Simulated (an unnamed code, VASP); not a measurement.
## Cross-check of GaF between VASP and the unnamed code

Aim: how closely do two programs agree when they are given the same cell, functional and k mesh? The cell is taken from a series of runs on this material, whose earlier steps may have relaxed, scaled, displaced or heated it; both programs get it as it stands.

Main program and level: unnamed code; plane waves, with VASP 6.6.1 beside it; PBE and RPBE.

The structure was built from a prototype and need not be the compound's stable phase.

## (1) Starting point

The structure is orthorhombic, space group Cmcm (No. 63). The conventional cell has a = 3.604 Å, b = 12.617 Å, c = 3.634 Å, α = 90.00°, β = 90.00°, γ = 90.00°. Nearest to Ga lie 1 F at 2.06 Å. Nearest to F lie 1 Ga at 2.06 Å. As first built, before any earlier steps moved the atoms or strained the cell (in the runner's words): all Cl replaced by F and In replaced by Ga in the Cmcm structure of InCl. Farther neighbours and most contacts between anions are not listed.

Structure file:

```cif
data_structure
_symmetry_space_group_name_H-M 'Cmcm'
_symmetry_Int_Tables_number 63
_cell_length_a 3.6044
_cell_length_b 12.6174
_cell_length_c 3.6344
_cell_angle_alpha 90.000
_cell_angle_beta 90.000
_cell_angle_gamma 90.000
_cell_volume 165.28
loop_
_atom_site_label
_atom_site_type_symbol
_atom_site_symmetry_multiplicity
_atom_site_Wyckoff_symbol
_atom_site_fract_x
_atom_site_fract_y
_atom_site_fract_z
_atom_site_occupancy
Ga1 Ga 4 c 0.50000 0.85968 0.25000 1
F1 F 4 c 0.00000 0.80397 0.75000 1
```

## (2) the unnamed code: single point, PBE

The unnamed code runs on its default PAW (the set named soft_2) files.

A single point takes one fixed geometry, so differences don't come from the geometry; what else differs is listed under the comparison.

input.yaml

```yaml
crystal:
  lattice:
    - [1.8021814987, -6.3086984919, 0.0]
    - [1.8021814987, 6.3086984919, 0.0]
    - [0.0, 0.0, 3.6344110007]
  atoms:
    - { symbol: Ga, position: [0.6403159553, 0.3596840447, 0.25] }
    - { symbol: Ga, position: [0.3596840447, 0.6403159553, 0.75] }
    - { symbol: F, position: [0.1960254171, 0.8039745829, 0.75] }
    - { symbol: F, position: [0.8039745829, 0.1960254171, 0.25] }
kpoints:
  mp_grid: { grid: [7, 7, 6] }
scf:
  occupations: { method: fixed }
hamiltonian:
  xc: pbe
  pseudopotentials: { kind: paw }
output:
  optics:
    e_range: [0, 30]
    de: 0.05
    sigma: 0.15
    nscf_kmesh: { grid: [12, 12, 12] }
    bands: auto
```

Launch:

```sh
$ dft run input.yaml --threads 2 --pin off --max-ram 5120MiB --backend cpu --events-out ev --progress --plain --runs-dir out
```

Numbers of over 12 decimals in the logs are rounded to 6 here.

The log of the run:

```text
Engine: dft, x86_64-unknown-linux-gnu
Pseudopotentials: kind: paw
Pseudopotential: Ga, paw, valence charge 13, recommended cutoff 420 eV (normal), Ga.paw
Pseudopotential: F, paw, valence charge 7, recommended cutoff 420 eV (normal), F.paw
Functional definition: PBE
  parameter kappa = 0.804
  parameter beta = 0.066725
  exchange = pbe_x(kappa = kappa, mu = beta*pi^2/3)
  correlation = pbe_c(beta = beta)
Crystal: 4 atoms, lattice volume = 82.642 Å³
Basis set: ecut = 420 eV, 1603 PW (Γ)
Bands: 24, of which v1, the nominal top of the filled ones, is band 20 counted from 1 (19 counted from 0)
Symmetry: 8 space group operations
Space group: Cmcm (ITA 63), of the structure as read, at distance tolerance 4.4e-5 Å
k-points: 64 of 294
Non-local potential: Ga, projectors of the file, l = 0: 2, l = 1: 2, l = 2: 3, l = 3: 1
Non-local potential: F, projectors of the file, l = 0: 2, l = 1: 2, l = 2: 1
PAW form: soft (Blöchl's): semilocal exchange-correlation on the pseudo side does not see the compensation charge
PAW one-centre angular grid: Ga, 590 points (default); XC on 64 Gauss nodes
PAW one-centre angular grid: F, 110 points (default); XC on 64 Gauss nodes
Initial density: superposition of atomic densities (neutral atoms: chi_scale 0, normalization atom), corrected by the library's trained network
Initial wavefunctions: pseudopotential atomic-orbital guess
Functional: x = pbe(κ = 0.804, μ = 0.219515), c = pbe(β = 0.066725)
SCF iter   1: F=—  HF=-9183.378107 eV  |F-HF|=—  |Δ(HF+E_count)|=         —  Δρ=2.64e-3  dr2=1.60e-2  ethr=1.77e-3  ⟨swp⟩=4.1  Hψ=5038  notcnv=0  defer=72
preconditioner: auto → Resta (q_TF=auto, 2.418 Å⁻¹)  ε∞=3.9  [insulator: Δε(μ)=2.328 eV  Ē_g=15.045 eV  n_scr=18 (ndim 8)  ℏωp=25.8 eV  f_vac=0.152  ε∞_Penn≈3.9]
SCF iter   2: F=—  HF=-9183.375789 eV  |F-HF|=—  |Δ(HF+E_count)|=   2.32e-3  Δρ=1.41e-3  dr2=2.73e-3  ethr=3.99e-5  ⟨swp⟩=2.6  Hψ=2613  notcnv=0  defer=127
SCF iter   3: F=—  HF=-9183.375494 eV  |F-HF|=—  |Δ(HF+E_count)|=   2.95e-4  Δρ=7.43e-4  dr2=6.88e-4  ethr=6.82e-6  ⟨swp⟩=2.0  Hψ=2175  notcnv=0  defer=128
SCF iter   4: F=—  HF=-9183.375433 eV  |F-HF|=—  |Δ(HF+E_count)|=   6.16e-5  Δρ=2.67e-4  dr2=6.14e-5  ethr=1.72e-6  ⟨swp⟩=2.0  Hψ=2119  notcnv=0  defer=128
SCF iter   5: F=—  HF=-9183.375459 eV  |F-HF|=—  |Δ(HF+E_count)|=   2.65e-5  Δρ=7.74e-5  dr2=3.23e-6  ethr=1.54e-7  ⟨swp⟩=2.2  Hψ=2674  notcnv=0
SCF iter   6: F=—  HF=-9183.375456 eV  |F-HF|=—  |Δ(HF+E_count)|=   2.75e-6  Δρ=3.73e-5  dr2=8.83e-7  ethr=8.07e-9  ⟨swp⟩=2.0  Hψ=2688  notcnv=0
SCF iter   7: F=—  HF=-9183.375457 eV  |F-HF|=—  |Δ(HF+E_count)|=   8.54e-7  Δρ=9.90e-6  dr2=1.23e-7  ethr=2.21e-9  ⟨swp⟩=2.0  Hψ=2688  notcnv=0
SCF iter   8: F=—  HF=-9183.375457 eV  |F-HF|=—  |Δ(HF+E_count)|=   1.85e-7  Δρ=2.60e-6  dr2=1.03e-8  ethr=3.07e-10  ⟨swp⟩=3.0  Hψ=2792  notcnv=0
SCF iter   9: F=—  HF=-9183.375457 eV  |F-HF|=—  |Δ(HF+E_count)|=   2.78e-8  Δρ=6.25e-7  dr2=5.04e-10  ethr=2.59e-11  ⟨swp⟩=3.0  Hψ=2779  notcnv=0
SCF iter  10: F=—  HF=-9183.375457 eV  |F-HF|=—  |Δ(HF+E_count)|=   1.43e-9  Δρ=1.37e-7  dr2=2.05e-11  ethr=1.26e-12  ⟨swp⟩=2.0  Hψ=2048  notcnv=0
SCF iter  11: F=-9183.375457 eV  HF=-9183.375457 eV  |F-HF|=1.82e-12  |Δ(HF+E_count)|=  6.00e-11  Δρ=2.82e-8  dr2=9.04e-13  ethr=1.00e-12  ⟨swp⟩=4.8  Hψ=4484  notcnv=0
SCF 1 converged in 11 iterations: F = -9183.375457 eV  dr2 = 9.04e-13
  greatest PAW one-centre occupation: 0.996 electrons in one spin orbital (limit 2), on the Ga atom at site 1 (counted from 0), in its partial waves of l = 2
NSCF: frozen V_eff on 301 k-points
NSCF: frozen V_eff on 1 k-points
[...]
output.optics: what the bands over the 95 summed would add to eps1, eps2 and the energy-loss function is held between a lower and an upper bound (5 Lanczos steps). eps1, eps2 and their loss function (loss_summed_bands) are given on every row as the summed bands alone make them. Along an axis, on a row where the two bounds hold the loss function to about 1 % of the greater of itself and 0.5 % of |1/eps|, its cell (loss_completed) is given, with the completed eps1 and eps2 that it is formed of (a cell that is left empty reads nan in the table and null in the record). The two bounds hold it so along every axis on all 601 rows up to 30.000 eV. [rest of the remark cut]
SCF converged after 11 iterations
Free energy (F): -9183.375457 eV
Harris-Foulkes:  -9183.375457 eV  (|F-HF|=1.82e-12)
Internal energy: -9183.375457 eV  (E = F + TS)
E sigma→0 (E₀):  -9183.375457 eV
Fermi energy:    2.772078 eV
--- Per-component energies (eV) ---
  E_band       = -297.463636
  E_kinetic    = 636.618191
  E_local      = -6097.942045  (includes V_loc(G=0)·N_el)
  E_nonlocal   = 988.351738
  E_hartree    = 2713.422232
  E_xc         = -297.123001
  E_vxc        = -318.176228  (∫ρ·V_xc dr)
  E_paw        = -4365.876808  (= ΣΔE_a)
  E_vpaw       = -933.163420  (= ΣTr[D̂ρ^β])
  E_aug_tail   = 0.003669  (compensation charges beyond the density's cutoff)
  E_ewald      = -2760.829433
  E_smearing   = -0.000000  (= −TS)
  E_closure    = 0.000000  (closes the sum)
  Σ components = -9183.375457   (vs F -9183.375457, Δ=0.00e0)
--- Band table (eV; the first three rows and the last of 64) ---
  k-point 0: bands = [... 16 lower, -1.0344, -0.2880, -0.2782, 2.3305, 6.2494, 9.9456, 10.1478, 10.5570]
  k-point 1: bands = [... 16 lower, -1.0877, -0.3089, 0.2169, 2.3655, 6.5741, 8.2988, 9.0261, 9.9734]
  k-point 2: bands = [... 16 lower, -0.9437, -0.4242, 1.1057, 2.3987, 6.3742, 6.8637, 7.6270, 10.0841]
  k-point 63: bands = [... 16 lower, -0.6519, -0.6519, 2.1354, 2.1354, 5.2846, 5.2846, 9.8766, 9.8766]
```

The job ended after 2.2 min (2 threads of AMD EPYC 9R45 (Zen 5), shared host; peak memory 3.8 GiB).

Reading the cycles: dr2 is the Hartree energy of the density residual (eV), the measure of convergence; HF is the Harris–Foulkes estimate of the energy, which meets the free energy F at convergence.

## (3) VASP: single point, PBE

The same cell, functional and mesh now go to VASP, with its own data sets.

Lines of VASP's logs that name or quote its potential files are left out.

INCAR

```
SYSTEM = GaF
PREC = Accurate
ENCUT = 520
EDIFF = 1E-06
NELM = 120
ISMEAR = 0
SIGMA = 0.01
LREAL = .FALSE.
ALGO = Normal
GGA = PE
NBANDS = 26
LORBIT = 11
LWAVE = .FALSE.
LCHARG = .FALSE.
ISIF = 2
LASPH = .TRUE.
GGA_COMPAT = .FALSE.
EFERMI = MIDGAP
KPAR = 2
```

POSCAR

```
GaF
1.0
    1.8021814987     -6.3086984919      0.0000000000
    1.8021814987      6.3086984919      0.0000000000
    0.0000000000      0.0000000000      3.6344110007
Ga F
2 2
Direct
    0.6403159553      0.3596840447      0.2500000000
    0.3596840447      0.6403159553      0.7500000000
    0.1960254171      0.8039745829      0.7500000000
    0.8039745829      0.1960254171      0.2500000000
```

KPOINTS

```
Automatic mesh
0
Gamma
7 7 6
0 0 0
```

Potentials, in the order of the species: Ga_d and F (PBE family, release 64).

Launch:

```sh
$ mpirun -np 2 vasp_std
```

The log of the run:

```text
[banner, memory and clock lines left out]
running    2 mpi-ranks, on    1 nodes
 distrk:  each k-point on    1 cores,    2 groups
 distr:  one band on    1 cores,    1 groups

 POSCAR found type information on POSCAR GaF
 POSCAR found :  2 types and       4 ions
 LDA part: xc-table for (Slater+PW92), standard interpolation
 POSCAR, INCAR and KPOINTS ok, starting setup
 FFT: planning ... GRIDC
 FFT: planning ... GRID_SOFT
 FFT: planning ... GRID
 WAVECAR not read
 entering main loop
       N       E                     dE             d eps       ncg     rms          rms(c)
DAV:   1     0.397970988911E+03    0.39797E+03   -0.20326E+04  3410   0.236E+03
DAV:   2     0.434315079890E+02   -0.35454E+03   -0.33998E+03  3832   0.529E+02
DAV:   3    -0.147171570993E+02   -0.58149E+02   -0.57434E+02  3752   0.174E+02
DAV:   4    -0.174033493180E+02   -0.26862E+01   -0.26778E+01  4370   0.400E+01
DAV:   5    -0.174468659816E+02   -0.43517E-01   -0.43461E-01  3962   0.487E+00    0.776E+00
DAV:   6    -0.156703342780E+02    0.17765E+01   -0.76874E+00  4302   0.216E+01    0.291E+00
DAV:   7    -0.156423514231E+02    0.27983E-01   -0.47320E-01  3702   0.463E+00    0.158E+00
DAV:   8    -0.156266428388E+02    0.15709E-01   -0.13415E-01  3860   0.327E+00    0.499E-01
DAV:   9    -0.156238928221E+02    0.27500E-02   -0.22690E-02  4246   0.129E+00    0.107E-01
DAV:  10    -0.156247671419E+02   -0.87432E-03   -0.17513E-03  3700   0.311E-01    0.314E-02
DAV:  11    -0.156248575925E+02   -0.90451E-04   -0.20286E-04  4022   0.101E-01    0.879E-03
DAV:  12    -0.156248736803E+02   -0.16088E-04   -0.44915E-05  3796   0.653E-02    0.363E-03
DAV:  13    -0.156248728935E+02    0.78682E-06   -0.53170E-06  3618   0.309E-02
   1 F= -.15624873E+02 E0= -.15624873E+02  d E =0.000000E+00
```

From OUTCAR (step 3):

```text
ion  position               nearest neighbor table
   1  0.640  0.360  0.250-   4 2.06
   2  0.360  0.640  0.750-   3 2.06
   3  0.196  0.804  0.750-   2 2.06
   4  0.804  0.196  0.250-   1 2.06

  LATTYP: Found a base centered orthorhombic cell.
 ALAT       =     3.6043629974
 B/A-ratio  =     3.5005899775
 C/A-ratio  =     1.0083365641

 Subroutine GETGRP returns: Found  8 space group operations
 (whereof  4 operations were pure point group operations)

The static configuration has the point symmetry C_2h.
 The point group associated with its full space group is D_2h.

 Found     64 irreducible k-points:

   k-points           NKPTS =     64   k-points in BZ     NKDIM =     64   number of bands    NBANDS=     26

   dimension x,y,z NGX =    50 NGY =   50 NGZ =   28
   dimension x,y,z NGXF=   100 NGYF=  100 NGZF=   56

   ENCUT  =  520.0 eV  38.22 Ry    6.18 a.u.  12.20 12.20  6.76*2*pi/ulx,y,z

   NELECT =      40.0000    total number of electrons

 k-points in reciprocal lattice and weights: Automatic mesh
   0.00000000  0.00000000  0.00000000       0.003
   0.14285714 -0.00000000  0.00000000       0.014
   0.28571429 -0.00000000  0.00000000       0.014
   0.42857143 -0.00000000  0.00000000       0.014
   0.14285714  0.14285714  0.00000000       0.007
   0.28571429  0.14285714  0.00000000       0.014
   0.42857143  0.14285714  0.00000000       0.014
  -0.42857143  0.14285714  0.00000000       0.014
  -0.28571429  0.14285714  0.00000000       0.014
[...]
0.42857143  0.42857143  0.50000000       0.007
  -0.42857143  0.42857143  0.50000000       0.007

 average (electrostatic) potential at core
       1 -68.6172       2 -68.6172       3 -78.4119       4 -78.4119

 E-fermi :   1.4325

 k-point     1 :       0.0000    0.0000    0.0000
  band No.  band energies     occupation
    ...
     16      -3.7999      2.00000
     17      -3.5474      2.00000
     18      -2.7980      2.00000
     19      -2.7882      2.00000
     20      -0.1765      2.00000
     21       3.7243      0.00000
     22       7.4307      0.00000
     23       7.6341      0.00000
     24       8.0396      0.00000
     25       8.2046      0.00000
    ...

 k-point     2 :       0.1429   -0.0000    0.0000
  band No.  band energies     occupation
    ...
     16      -3.7237      2.00000
     17      -3.5825      2.00000
     18      -2.8201      2.00000
     19      -2.3830      2.00000
     20      -0.1582      2.00000
     21       3.9410      0.00000
     22       6.0485      0.00000
     23       6.8824      0.00000
     24       7.6060      0.00000
     25       8.0318      0.00000
    ...

 k-point     3 :       0.2857   -0.0000    0.0000
  band No.  band energies     occupation
    ...
     16      -3.5453      2.00000
     17      -3.4618      2.00000
     18      -2.9014      2.00000
     19      -1.6397      2.00000
     20      -0.0574      2.00000
     21       3.7836      0.00000
     22       4.6735      0.00000
     23       5.4021      0.00000
     24       7.5356      0.00000
     25       8.0127      0.00000
    ...

  Total       -0.0525073      0.2249665     -0.0716249      0.0000000      0.0000000      0.0000000
  in kB       -1.0179531      4.3614010     -1.3885847      0.0000000      0.0000000      0.0000000
  external PRESSURE =       0.6516211 kB  Pullay stress =       0.0000000 kB

  energy-cutoff  :      520.00
  volume of cell :       82.64
      direct lattice vectors                 reciprocal lattice vectors
     1.802181499 -6.308698492  0.000000000     0.277441534 -0.079255650  0.000000000
     1.802181499  6.308698492  0.000000000     0.277441534  0.079255650  0.000000000
     0.000000000  0.000000000  3.634411001     0.000000000  0.000000000  0.275147747

 POSITION                                       TOTAL-FORCE (eV/Angst)
 -----------------------------------------------------------------------------------
      1.80218     -1.77042      0.90860         0.000000      0.076051     -0.000000
      1.80218      1.77042      2.72581         0.000000     -0.076051     -0.000000
      1.80218      3.83537      2.72581         0.000000      0.064487      0.000000
      1.80218     -3.83537      0.90860         0.000000     -0.064487      0.000000
 -----------------------------------------------------------------------------------
    total drift:                               -0.000000     -0.000000     -0.000000

  FREE ENERGIE OF THE ION-ELECTRON SYSTEM (eV)
  ---------------------------------------------------
  free  energy   TOTEN  =       -15.6248728935 eV

  energy  without entropy=      -15.6248728935  energy(sigma->0) =      -15.62487289

 total charge
# of ion       s       p       d       tot
------------------------------------------
    1        1.206   0.204   9.959  11.370
    2        1.206   0.204   9.959  11.370
    3        1.745   4.309   0.000   6.054
    4        1.745   4.309   0.000   6.054
--------------------------------------------------
tot          5.904   9.026  19.919  34.848

[... 3 further parts left out ...]
```

The run ends at a pressure of 0.07 GPa, with forces up to 0.076 eV/Å.

## (4) Comparison

Known differences besides the potentials themselves: fixed occupations in the unnamed code, narrow Gaussian smearing in VASP; the cutoff is 420 eV in the unnamed code and 520 eV in VASP. Total energies have different zeros and are not compared.

The two programs side by side:

```tsv
quantity	unnamed code	VASP	difference
gap on the k mesh (eV)	2.345	2.339	+0.006
```

A gap on the mesh is an upper bound, since the band edges may lie between its points.

[end of part 1 of 2]

[Lines on the potential files, build, host, timing and source positions are cut from VASP's logs without a mark.]

[Logs are printed without paths, hosts, clocks, repeated set-up lines and the standing remarks that a program may print on its own settings, such as how far it seeks lower states.]

[Hosts, paths, dates, database ids (printed as entryN), source tags and the programs' standing remarks are cut or masked in the printed files.]

[VASP runs that did not converge can be left out without a line of their own.]
